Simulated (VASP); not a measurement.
# Li8Nb8HO23 (a cell with a defect) in VASP: notebook

Li8Nb8HO23 (a cell with a defect) is run at these levels: PBE; tasks: single point.

Program: VASP 6.6.1. These are calculated values, not measurements. Logs are shortened: lines on timing, memory, paths and dates and some standing lists are left out, and cuts for length are marked.

**1. The cell of the first run**

The cell holds a defect, 40 atoms: a = 5.550 Å, b = 11.101 Å, c = 11.101 Å, α = 55.75°, β = 55.75°, γ = 55.75°.

**2. Single point, PBE, collinear spin**

File INCAR:

```
ALGO     = Normal         # electronic algorithm
EDIFF    = 1E-7           # SCF threshold, eV
ENCUT    = 520            # plane-wave cutoff, eV
GGA      = PE             # functional
ISIF     = 2              # what is computed and relaxed
ISMEAR   = 0              # smearing method
ISPIN    = 2              # spin polarisation
LASPH    = T              # aspherical terms in the spheres
LCHARG   = F              # write CHGCAR
LMAXMIX  = 4              # l up to which the mixer works
LORBIT   = 11             # projections on sites
LREAL    = Auto         
LWAVE    = F              # write WAVECAR
MAGMOM   = 0 0 0 0 0 0 0 0 0.02 0.03 0.08 0.04 0.05 0.18 0.07 0.03 0 0 0 0 0 0 0 0 0 0 0 0 -0.01 -0.01 0 0 -0.01 0 0.01 0 0 0 0 0 # initial moments
NBANDS   = 164            # bands
NELM     = 150            # most SCF steps
NUPDOWN  = 1.0            # fixed moment
PREC     = Accurate       # precision mode
SIGMA    = 0.01           # smearing width, eV
```

File KPOINTS:

```
Automatic mesh
0
Gamma
  1 1 1
  0.25 0.25 0.25
```

File POSCAR:

```
Li8Nb8HO23
1.0
    2.5949501400      1.4981951600      4.6722232500
   -5.1899002700      2.9963903200      9.3444465000
    0.0000000000     -5.9927806400      9.3444465000
Li Nb O H
8 8 23 1
Direct
    0.7297355288      0.3464604087      0.3569739747
    0.2104129631      0.1235504953      0.1057739324
    0.7077172095      0.3586671615      0.8644151716
    0.2229810956      0.1108722205      0.6067611418
    0.7205832269      0.8611293752      0.3689650593
    0.2231864271      0.6091936305      0.1101291866
    0.7198055922      0.8566833027      0.8589544869
    0.2048220742      0.6155872673      0.6133585920
    0.9859349092      0.5022482960      0.5013614482
    0.5005480005      0.2509215726      0.2497540653
    0.9953711260      0.5066697958      1.0006979112
    0.4909614788      0.2524404765      0.7535080794
    0.9997938571      1.0027275939      0.5019326389
    0.4959079679      0.7698811837      0.2449845333
    1.0091718576      1.0039489708      0.9934265470
    0.5021771601      0.7498274788      0.7512966093
    0.2866119804      0.3256217004      0.4411740155
    0.6458037309      0.4399306855      0.1369362399
    0.8950365198      0.1379087472      0.3206330558
    0.3923293587      0.0694881375      0.3924135987
    0.7812993869      0.1887767176      0.0731605821
    0.1442424791      0.3826999405      0.1954283818
    0.2837578122      0.3212962946      0.9390366429
    0.6329977637      0.4480021440      0.6344545274
    0.8951803958      0.1423349325      0.8163552874
    0.3915721305      0.0679985456      0.8887086286
    0.7792199897      0.1905829330      0.5734953824
    0.1467491452      0.3900770518      0.6878295576
    0.2843894412      0.8197770855      0.4429845913
    0.6414004461      0.9464216727      0.1269965992
    0.8914404029      0.6375634993      0.3182158902
    0.7731992321      0.6820797960      0.0799174863
    0.1343473569      0.8828100193      0.1985885213
    0.2803588987      0.8192499172      0.9430960272
    0.6443591833      0.9421121712      0.6377164120
    0.8890788709      0.6404147505      0.8191199483
    0.3925106709      0.5688135097      0.8885205684
    0.7910039238      0.6895739323      0.5697938893
    0.1442821840      0.8849240398      0.6956811893
    0.3847796648      0.5734201796      0.3861009492
```

Potentials or basis: VASP PAW PBE potentials, release 64 (Li_sv, Nb_sv, O, H).

Started as:

```
$ cat potpaw_PBE.64/Li_sv/POTCAR potpaw_PBE.64/Nb_sv/POTCAR potpaw_PBE.64/O/POTCAR potpaw_PBE.64/H/POTCAR > POTCAR
$ mpirun -np 1 vasp_std > vasp.out
```

OUTCAR:

```text
EDIFF = 1E-7
   ENCUT = 520
   GGA = PE
   ISIF = 2
   ISMEAR = 0
   ISPIN = 2
   LASPH = T
   LORBIT = 11
   LREAL = Auto
   NELM = 150
   NUPDOWN = 1.0
   PREC = Accurate

 ion  position               nearest neighbor table
   1  0.730  0.346  0.357-  22 2.06  27 2.09  19 2.15  17 2.19  18 2.27
   2  0.210  0.124  0.106-  23 2.00  19 2.05  30 2.11  21 2.25
   3  0.708  0.359  0.864-  37 2.04  21 2.09  28 2.17  23 2.22  25 2.27
   4  0.223  0.111  0.607-  25 2.07  35 2.08  17 2.11  20 2.23  27 2.28
   5  0.721  0.861  0.369-  38 2.03  33 2.03  20 2.03
   6  0.223  0.609  0.110-  31 2.05  34 2.07  18 2.08
   7  0.720  0.857  0.859-  26 2.08  39 2.08  32 2.16  36 2.24  34 2.27  35 2.28
   8  0.205  0.616  0.613-  36 2.01  29 2.07  24 2.08  38 2.21
   9  0.986  0.502  0.501-  24 1.86  31 1.88  17 1.90  38 2.10  28 2.14
  10  0.501  0.251  0.250-  22 1.87  21 1.90  20 1.90  18 2.10  17 2.16  19 2.17
  11  0.995  0.507  0.001-  36 1.90  18 1.91  23 1.98  32 2.02  37 2.13  22 2.15
  12  0.491  0.252  0.754-  28 1.88  26 1.91  27 1.93  23 2.07  24 2.15  25 2.17
  13  1.000  0.003  0.502-  19 1.89  35 1.90  29 1.94  27 2.09  39 2.14  20 2.14
  14  0.496  0.770  0.245-  33 1.86  32 1.96  30 1.98  29 2.06  31 2.16
  15  0.009  0.004  0.993-  25 1.88  34 1.91  30 1.94  26 2.09  21 2.11  33 2.18
  16  0.502  0.750  0.751-  39 1.89  37 1.90  38 1.94  34 2.11  36 2.12  35 2.12
  17  0.287  0.326  0.441-   9 1.90   4 2.11  10 2.16   1 2.19
[... 7 lines left out ...]
  25  0.895  0.142  0.816-  15 1.88   4 2.07  12 2.17   3 2.27
  26  0.392  0.068  0.889-  12 1.91   7 2.08  15 2.09
  27  0.779  0.191  0.573-  12 1.93   1 2.09  13 2.09   4 2.28
  28  0.147  0.390  0.688-  12 1.88   9 2.14   3 2.17
  29  0.284  0.820  0.443-  13 1.94  14 2.06   8 2.07
  30  0.641  0.946  0.127-  15 1.94  14 1.98   2 2.11
  31  0.891  0.638  0.318-   9 1.88   6 2.05  14 2.16
  32  0.773  0.682  0.080-  14 1.96  11 2.02   7 2.16
  33  0.134  0.883  0.199-  14 1.86   5 2.03  15 2.18
  34  0.280  0.819  0.943-  15 1.91   6 2.07  16 2.11   7 2.27
  35  0.644  0.942  0.638-  13 1.90   4 2.08  16 2.12   7 2.28
  36  0.889  0.640  0.819-  11 1.90   8 2.01  16 2.12   7 2.24
  37  0.393  0.569  0.889-  16 1.90   3 2.04  11 2.13
  38  0.791  0.690  0.570-  16 1.94   5 2.03   9 2.10   8 2.21
  39  0.144  0.885  0.696-  16 1.89   7 2.08  13 2.14
  40  0.385  0.573  0.386-

  LATTYP: Found a base centered monoclinic cell.
 ALAT       =    15.1977748256
 B/A-ratio  =     0.6829815986
 C/A-ratio  =     0.3652177898
 COS(beta)  =    -0.0918250328

  Lattice vectors:

 A1 = (   7.7848504100,  -1.4981951600,  -4.6722232500)
 A2 = (   2.5949501400,   7.4909758000,  -4.6722232500)
 A3 = (   2.5949501400,   1.4981951600,   4.6722232500)

Analysis of symmetry for initial positions (statically):
=====================================================================
 Subroutine PRICEL returns:
 Original cell was already a primitive cell.

 Routine SETGRP: Setting up the symmetry group for a
 base centered monoclinic supercell.

 Subroutine GETGRP returns: Found  1 space group operations
 (whereof  1 operations were pure point group operations)
 out of a pool of  4 trial point group operations.

The static configuration has the point symmetry C_1 .

Analysis of symmetry for dynamics (positions and initial velocities):
=====================================================================
 Subroutine PRICEL returns:
 Original cell was already a primitive cell.

 Routine SETGRP: Setting up the symmetry group for a
 base centered monoclinic supercell.

 Subroutine GETGRP returns: Found  1 space group operations
 (whereof  1 operations were pure point group operations)
 out of a pool of  4 trial point group operations.

The dynamic configuration has the point symmetry C_1 .

Analysis of structural, dynamic, and magnetic symmetry:
=====================================================================
 Subroutine PRICEL returns:
 Original cell was already a primitive cell.

 Routine SETGRP: Setting up the symmetry group for a
 base centered monoclinic supercell.

 Subroutine GETGRP returns: Found  1 space group operations
 (whereof  1 operations were pure point group operations)
 out of a pool of  4 trial point group operations.

[... 141 lines left out ...]
   NGXF,Y,Z  is equivalent  to a cutoff of  25.16, 25.16, 25.16 a.u.
 SYSTEM =  unknown system
   PREC   = accura    normal or accurate (medium, high low for compatibility)
   ISTART =      0    job   : 0-new  1-cont  2-samecut
   ICHARG =      2    charge: 1-file 2-atom 10-const
   ISPIN  =      2    spin polarized calculation?
   LNONCOLLINEAR =      F non collinear calculations
   LSORBIT =      F    spin-orbit coupling
   LASPH  =      T    aspherical Exc in radial PAW
   ENCUT  =  520.0 eV  38.22 Ry    6.18 a.u.  10.32 20.64 20.64*2*pi/ulx,y,z
   NELM   =    150;   NELMIN=  2; NELMDL= -5     # of ELM steps
   EDIFF  = 0.1E-06   stopping-criterion for ELM
   LREAL  =      T    real-space projection
   EDIFFG = 0.1E-05   stopping-criterion for IOM
   NSW    =      0    number of steps for IOM
   IBRION =     -1    ionic relax: 0-MD 1-quasi-New 2-CG
   NFREE  =      0    steps in history (QN), initial steepest desc. (CG)
   ISIF   =      2    stress and relaxation
   ISYM   =      2    0-nonsym 1-usesym 2-fastsym
   POTIM  = 0.5000    time-step for ionic-motion
   TEBEG  =    0.0;   TEEND  =   0.0 temperature during run
   PSTRESS=    0.0 pullay stress
   NELECT =     267.0000    total number of electrons
   NUPDOWN=       1.0000    fix difference up-down
   EMIN   =  10.00;   EMAX   =-10.00  energy-range for DOS
   EFERMI =   0.00;   METHOD = LEGACY
   ISMEAR =     0;   SIGMA  =   0.01  broadening in eV -4-tet -1-fermi 0-gaus
   EFERMI_NEDOS =   21; number of points for ismear=-14 and -15
   IALGO  =     38    algorithm
   IMIX   =      4    mixing-type and parameters
     AMIX     =   0.40;   BMIX     =  1.00
     AMIX_MAG =   1.60;   BMIX_MAG =  1.00
  volume/ion in A,a.u.               =      10.90        73.55
  Fermi-wavevector in a.u.,A,eV,Ry     =   1.390276  2.627242 26.298275  1.932869
  Thomas-Fermi vector in A             =   2.514227
   LORBIT       =     11    0 simple, 1 ext, 2 COOP (PROOUT), +10 PAW based schemes
   GGA     = PE    functional components
   LHFCALC =     F    Hartree Fock is set to
   AEXX    =    0.0000 exact exchange contribution
   IVDW    =     0    specifies the selected vdW correction
   LEPSILON=     F    determine dielectric tensor
   LRPA    =     F    only Hartree local field effects (RPA)
 spin polarized calculation
 Gauss-broadening in eV      SIGMA  =   0.01
  energy-cutoff  :      520.00
  volume of cell :      435.95
 maximum number of plane-waves:     11741
 NGX is ok and might be reduce to    42
   NGX = 21   NGY = 41   NGZ = 41

 number of electron     267.0000015 magnetization       1.0000080

 Free energy of the ion-electron system (eV)
  ---------------------------------------------------
  ext. energy  EPLUGINS =         0.00000000
  ---------------------------------------------------
  free energy    TOTEN  =      -313.92515700 eV

  energy without entropy =     -313.92515700  energy(sigma->0) =     -313.92515700

 E-fermi :   3.4599     XC(G=0): -10.5953

 val. band max:        6.3873569395   @ k =   0.2500   0.2500   0.2500
 cond. band min:       6.6783546818   @ k =   0.2500   0.2500   0.2500
 fundamental gap:      0.2909977423
 Fermi energy:         6.4833832285

 spin component 1

 k-point     1 :       0.2500    0.2500    0.2500
  band No.  band energies     occupation
      1     -50.9878      1.00000
      2     -50.9799      1.00000
      3     -50.9720      1.00000
      4     -50.9621      1.00000
      5     -50.9327      1.00000
      6     -50.9291      1.00000
[... 137 lines left out ...]
    144       7.5739      0.00000
    145       7.6572      0.00000
 Fermi energy:         3.4599470401

 spin component 2

 k-point     1 :       0.2500    0.2500    0.2500
  band No.  band energies     occupation
      1     -50.9380      1.00000
      2     -50.9288      1.00000
      3     -50.9268      1.00000
      4     -50.8986      1.00000
      5     -50.8950      1.00000
      6     -50.8676      1.00000
[... 137 lines left out ...]
    144       7.7292      0.00000
    145       7.7401      0.00000
 [bands above 145 left out]

------------------------ aborting loop because EDIFF is reached ----------------------------------------

  FORCE on cell =-STRESS in cart. coord.  units (eV):
  Direction    XX          YY          ZZ          XY          YZ          ZX
  --------------------------------------------------------------------------------------
  -------------------------------------------------------------------------------------
  Total       -0.8082553     -0.0077185     -1.7119889     -1.6436973      0.9397050      1.7436974
  in kB       -2.9704819     -0.0283668     -6.2918633     -6.0408799      3.4535829      6.4083979
  external PRESSURE =      -3.0969040 kB  Pullay stress =       0.0000000 kB

 VOLUME and BASIS-vectors are now :
 -----------------------------------------------------------------------------
  energy-cutoff  :      520.00
  volume of cell :      435.95
      direct lattice vectors                 reciprocal lattice vectors
     2.594950140  1.498195160  4.672223250     0.192681930  0.111244964  0.071343623
    -5.189900270  2.996390320  9.344446500    -0.096340965  0.055622482  0.035671811
     0.000000000 -5.992780640  9.344446500     0.000000000 -0.111244964  0.035671811

 POSITION                                       TOTAL-FORCE (eV/Angst)
 -----------------------------------------------------------------------------------
      0.09553     -0.00785      9.98269         0.004729      0.002496     -0.004057
     -0.09520      0.05157      3.12601         0.004312     -0.000558     -0.000716
     -0.02496     -3.04525     14.73564         0.003124      0.000124     -0.000588
      0.00321     -2.96990      7.74770        -0.005905     -0.000925     -0.002823
     -2.59930      1.44873     14.86128        -0.002074      0.006528     -0.002221
     -2.58250      1.49978      7.76445        -0.002805     -0.005869     -0.001817
[... 32 lines left out ...]
     -4.21826     -1.30132     15.44400        -0.012772      0.015158     -0.027800
     -1.97751     -0.01915     10.76397        -0.003767      0.003923      0.002839
 -----------------------------------------------------------------------------------
    total drift:                               -0.004335     -0.002019     -0.011299

  FREE ENERGIE OF THE ION-ELECTRON SYSTEM (eV)
  ---------------------------------------------------
  free  energy   TOTEN  =      -313.9251569991 eV

  energy  without entropy=     -313.9251569991  energy(sigma->0) =     -313.92515700

 total charge

# of ion       s       p       d       tot
------------------------------------------
    1        2.012   0.044   0.000   2.057
    2        2.013   0.046   0.000   2.060
    3        2.012   0.044   0.000   2.055
    4        2.012   0.044   0.000   2.056
    5        2.014   0.046   0.000   2.059
    6        2.012   0.044   0.000   2.056
[... 32 lines left out ...]
   39        1.570   3.495   0.000   5.066
   40        0.555   0.003   0.000   0.559
--------------------------------------------------
tot         70.406 129.765  16.729 216.900

 magnetization (x)

# of ion       s       p       d       tot
------------------------------------------
    1        0.000   0.000   0.000   0.000
    2       -0.000   0.000   0.000   0.000
    3       -0.000   0.000   0.000   0.000
    4        0.000   0.000   0.000   0.000
    5       -0.000   0.000   0.000   0.000
    6        0.000   0.000   0.000   0.000
[... 32 lines left out ...]
   39        0.000  -0.000   0.000  -0.000
   40       -0.001   0.001   0.000  -0.001
--------------------------------------------------
tot          0.004  -0.045   0.835   0.795
```

Run time: 9 min. Hardware: 1 thread of Intel Xeon Platinum 8375C at 2.90GHz (Ice Lake), shared host; peak memory 0.9 GiB.

What came out:

- Free energy: -313.9252 eV
- Largest force: 0.046 eV/Å
- Net moment: 1.00 μB per cell
- Site moments: Li +0.00; Nb +0.03, +0.05, +0.13, +0.07, +0.09, +0.31, +0.12, +0.06; O -0.00, +0.00, -0.01, +0.01 (each value once); H -0.00 μB
- Valence electrons inside the program's atomic spheres: Li 2.06; Nb 10.48, 10.43, 10.40, 10.41, 10.44, 10.42 (each value once); O 5.06, 5.07 (each value once); H 0.56

Forces on the atoms (eV/Å):
```
Li   0.005  0.002 -0.004
Li   0.004 -0.001 -0.001
Li   0.003  0.000 -0.001
Li  -0.006 -0.001 -0.003
Li  -0.002  0.007 -0.002
Li  -0.003 -0.006 -0.002
Li   0.003  0.000  0.004
Li  -0.003  0.004 -0.003
Nb   0.005  0.000  0.039
Nb   0.004  0.023  0.040
Nb   0.003 -0.005  0.015
Nb  -0.017  0.020  0.018
Nb   0.000 -0.024  0.025
Nb   0.010  0.013  0.018
Nb  -0.018 -0.013  0.023
Nb   0.004  0.018  0.039
O    0.003  0.011 -0.015
O    0.012  0.003 -0.004
O   -0.004 -0.019 -0.001
O   -0.005 -0.013 -0.015
O    0.004 -0.009 -0.017
O   -0.008  0.013 -0.017
O   -0.031  0.009  0.010
O    0.012 -0.009 -0.006
O    0.003 -0.006  0.001
O   -0.008 -0.025 -0.024
O    0.010 -0.010 -0.015
O    0.007  0.011 -0.015
O   -0.014  0.008  0.005
O    0.025 -0.003 -0.001
O   -0.018  0.007 -0.013
O    0.012 -0.014 -0.015
O    0.011  0.015 -0.003
O   -0.004  0.008 -0.005
O    0.011  0.014  0.005
O   -0.005 -0.025 -0.003
O   -0.005 -0.019 -0.017
O    0.016 -0.004 -0.017
O   -0.013  0.015 -0.028
H   -0.004  0.004  0.003
```

Caveat: the k points lie up to 1.14 Å⁻¹ apart; the cutoff is under 1.25 times the usual one of these potentials, so pressure, stress and relaxed cells hold a basis-set (Pulay) error; the total moment is fixed, so each spin has its own Fermi level.

[end of part 1 of 2]
